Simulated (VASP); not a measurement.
# Sr (P6_3/mmc) in VASP: phonons with PBEsol

Aim: the phonons of Sr with PBEsol.

Program: VASP 6.6.1. These are calculated values, not measurements. Logs are shortened: lines on timing, memory, paths and dates and some standing lists are left out, and cuts for length are marked.

**1. The crystal as given**

The structure is hexagonal, space group P6_3/mmc (No. 194). The conventional cell has a = 4.187 Å, b = 4.187 Å, c = 6.901 Å, α = 90.00°, β = 90.00°, γ = 120.00°. Sr (site symmetry -6m2) is surrounded by 12 Sr at 4.19 to 4.21 Å.

This isn't the form of Sr at room conditions, which is fcc.

**2. Phonons, PBEsol**

Contents of INCAR:

```
  PREC = Accurate
  ENCUT = 520
  EDIFF = 1E-8
  ISMEAR = 1
  SIGMA = 0.2
  LREAL = False
  LASPH = True
  NELM = 60
  ALGO = Normal
  ISIF = 2
  LWAVE = False
  LCHARG = True
  GGA = PS
  IBRION = 8
  NSW = 1
```

Contents of KPOINTS:

```
Automatic mesh
0
Gamma
  4 4 2
```

Contents of POSCAR:

```
Sr
1.0
    4.1866373161      0.0000000000      0.0000000000
   -2.0933186581      3.6257342721      0.0000000000
    0.0000000000      0.0000000000      6.9011127661
Sr
2
Direct
    0.3333333333      0.6666666667      0.2500000000
    0.6666666667      0.3333333333      0.7500000000
```

Potentials or basis: VASP PAW PBE potentials, release 64 (Sr_sv).

Started as:

```sh
cat potpaw_PBE.64/Sr_sv/POTCAR > POTCAR
mpirun -np 1 vasp_std > vasp.out
```

OUTCAR:

```text
PREC = Accurate
   ENCUT = 520
   EDIFF = 1E-8
   ISMEAR = 1
   LREAL = False
   LASPH = True
   NELM = 60
   ISIF = 2
   GGA = PS
   IBRION = 8
   NSW = 1

 ion  position               nearest neighbor table
   1  0.333  0.667  0.250-   2 4.21   2 4.21   2 4.21   2 4.21   2 4.21   2 4.21
   2  0.667  0.333  0.750-   1 4.21   1 4.21   1 4.21   1 4.21   1 4.21   1 4.21

  LATTYP: Found a hexagonal cell.
 ALAT       =     4.1866373161
 C/A-ratio  =     1.6483665159

  Lattice vectors:

 A1 = (   4.1866373161,   0.0000000000,   0.0000000000)
 A2 = (  -2.0933186581,   3.6257342721,   0.0000000000)
 A3 = (   0.0000000000,   0.0000000000,   6.9011127661)

Analysis of symmetry for initial positions (statically):
=====================================================================
 Subroutine PRICEL returns:
 Original cell was already a primitive cell.

 Routine SETGRP: Setting up the symmetry group for a
 hexagonal supercell.

 Subroutine GETGRP returns: Found 24 space group operations
 (whereof 12 operations were pure point group operations)
 out of a pool of 24 trial point group operations.

The static configuration has the point symmetry D_3d.
 The point group associated with its full space group is D_6h.

Analysis of symmetry for dynamics (positions and initial velocities):
=====================================================================
 Subroutine PRICEL returns:
 Original cell was already a primitive cell.

 Routine SETGRP: Setting up the symmetry group for a
 hexagonal supercell.

 Subroutine GETGRP returns: Found 24 space group operations
 (whereof 12 operations were pure point group operations)
 out of a pool of 24 trial point group operations.

The dynamic configuration has the point symmetry D_3d.
 The point group associated with its full space group is D_6h.

 Subroutine INISYM returns: Found 24 space group operations
 (whereof 12 operations are pure point group operations),
 and found     1 'primitive' translations

----------------------------------------------------------------------------------------

[... 290 lines left out ...]
 -----------------------------------------------------------------------------------
     -0.00000      2.41716      1.72528        -0.000000      0.000000      0.000000
      2.09332      1.20858      5.17583         0.000000     -0.000000      0.000000
 -----------------------------------------------------------------------------------
    total drift:                               -0.000000      0.000000     -0.000000

  FREE ENERGIE OF THE ION-ELECTRON SYSTEM (eV)
  ---------------------------------------------------
  free  energy   TOTEN  =        -3.6799330418 eV

  energy  without entropy=       -3.6756682068  energy(sigma->0) =       -3.67851143

[... ionic steps 2 to 3 ...]

--------------------------------------- Ionic step        4  -------------------------------------------

------------------------ aborting loop because EDIFF is reached ----------------------------------------

[... ionic steps 5 to 5 ...]

--------------------------------------- Ionic step        6  -------------------------------------------

 Free energy of the ion-electron system (eV)
  ---------------------------------------------------
  ---------------------------------------------------
  free energy    TOTEN  =        -0.32623612 eV

  energy without entropy =       -0.32623612

------------------------ aborting loop because EDIFF is reached ----------------------------------------

 INTERNAL STRAIN TENSOR  FOR ION    1  DIRECTION 3   (eV/Angst):
 -----------------------------------------------------------------------------
    -0.00030 -0.00000  0.00000
     0.00000 -0.00030 -0.00000
     0.00000 -0.00000  0.00093

 INTERNAL STRAIN TENSOR FOR ION    2 for displacements in x,y,z  (eV/Angst):
          X           Y           Z          XY          YZ          ZX
  --------------------------------------------------------------------------------
  x    -0.00000     0.00000     0.00000     0.93762     0.00000     0.00000
  y     0.93762    -0.93762     0.00000     0.00000     0.00000     0.00000
  z     0.00000    -0.00000     0.00000     0.00000    -0.00000    -0.00000

 SECOND DERIVATIVES (NOT SYMMETRIZED)
 ------------------------------------
               1X          1Y          1Z          2X          2Y          2Z
  1X    -0.271522    0.000000    0.000000    0.271522   -0.000000    0.000000
  1Y     0.000000   -0.271522    0.000000   -0.000000    0.271522    0.000000
  1Z    -0.000000   -0.000000   -1.693114    0.000000    0.000000    1.693114
  2X     0.271522   -0.000000    0.000000   -0.271522    0.000000    0.000000
  2Y    -0.000000    0.271522    0.000000    0.000000   -0.271522    0.000000
  2Z     0.000000    0.000000    1.693114   -0.000000   -0.000000   -1.693114

 Eigenvectors and eigenvalues of the dynamical matrix
 ----------------------------------------------------

   1 f  =    3.073316 THz    19.310214 2PiTHz  102.514788 cm-1    12.710208 meV
             X         Y         Z           dx          dy          dz
     -0.000000  2.417156  1.725278    -0.000000   -0.000000   -0.707107
      2.093319  1.208578  5.175835     0.000000   -0.000000    0.707107
[... 11 lines left out ...]
   4 f  =    0.000000 THz     0.000000 2PiTHz    0.000001 cm-1     0.000000 meV
             X         Y         Z           dx          dy          dz
     -0.000000  2.417156  1.725278    -0.058393   -0.617905   -0.338798
      2.093319  1.208578  5.175835    -0.058393   -0.617905   -0.338798

   5 f/i=    0.000000 THz     0.000000 2PiTHz    0.000000 cm-1     0.000000 meV
             X         Y         Z           dx          dy          dz
     -0.000000  2.417156  1.725278     0.704540   -0.044141   -0.040925
      2.093319  1.208578  5.175835     0.704540   -0.044141   -0.040925

   6 f/i=    0.000000 THz     0.000000 2PiTHz    0.000001 cm-1     0.000000 meV
             X         Y         Z           dx          dy          dz
     -0.000000  2.417156  1.725278     0.014613   -0.340947    0.619307
      2.093319  1.208578  5.175835     0.014613   -0.340947    0.619307

--------------------------------------------------------------------------------------------------------

 ELASTIC MODULI CONTR FROM IONIC RELAXATION (kBar)
 Direction    XX          YY          ZZ          XY          YZ          ZX
 --------------------------------------------------------------------------------
 XX         -49.5196     49.5196     -0.0000      0.0000      0.0000      0.0000
 YY          49.5196    -49.5196      0.0000      0.0000     -0.0000     -0.0000
 ZZ          -0.0000      0.0000     -0.0000     -0.0000      0.0000      0.0000
 XY           0.0000      0.0000     -0.0000    -49.5196     -0.0000     -0.0000
 YZ           0.0000     -0.0000      0.0000     -0.0000     -0.0000     -0.0000
 ZX           0.0000     -0.0000      0.0000     -0.0000     -0.0000     -0.0000
 --------------------------------------------------------------------------------
```

stdout:

```text
POSCAR found type information on POSCAR Sr
 POSCAR found :  1 types and       2 ions
 scaLAPACK will be used
 -----------------------------------------------------------------------------
|                                                                             |
|                                                                             |
|     You enforced a specific xc type in the INCAR file but a different       |
|     I HOPE YOU KNOW WHAT YOU ARE DOING!                                     |
|                                                                             |
 -----------------------------------------------------------------------------

 LDA part: xc-table for (Slater+PW92), standard interpolation
 POSCAR, INCAR and KPOINTS ok, starting setup
 FFT: planning ... GRIDC
 FFT: planning ... GRID_SOFT
 FFT: planning ... GRID
 WAVECAR not read
 entering main loop
 Linear response reoptimize wavefunctions to high precision
 Linear response DOF=           2
 Linear response progress:
 first order change of Fermi-energy   0.15510E-04
 force on displaced ion       1 direction 1 :  -0.272   0.000   0.000
 Linear response progress:
 first order change of Fermi-energy   0.14996E-05
 force on displaced ion       1 direction 3 :  -0.000   0.000  -1.693
 Linear response finished
```

Run time: 2.3 min. Hardware: 1 thread of Intel Xeon Platinum 8488C (Sapphire Rapids), shared host; peak memory 0.28 GiB.

Results:

```yaml
Highest_phonon_frequency_at_Γ: 103 cm⁻¹
```

Phonon frequencies in cm⁻¹ (negative: imaginary):
| q point | frequencies |
| --- | --- |
| (0.000, 0.000, 0.000) | 0 0 0 41 41 103 |

Caveat: the k mesh is coarse (spacing up to 0.46 Å⁻¹), so the values aren't converged.
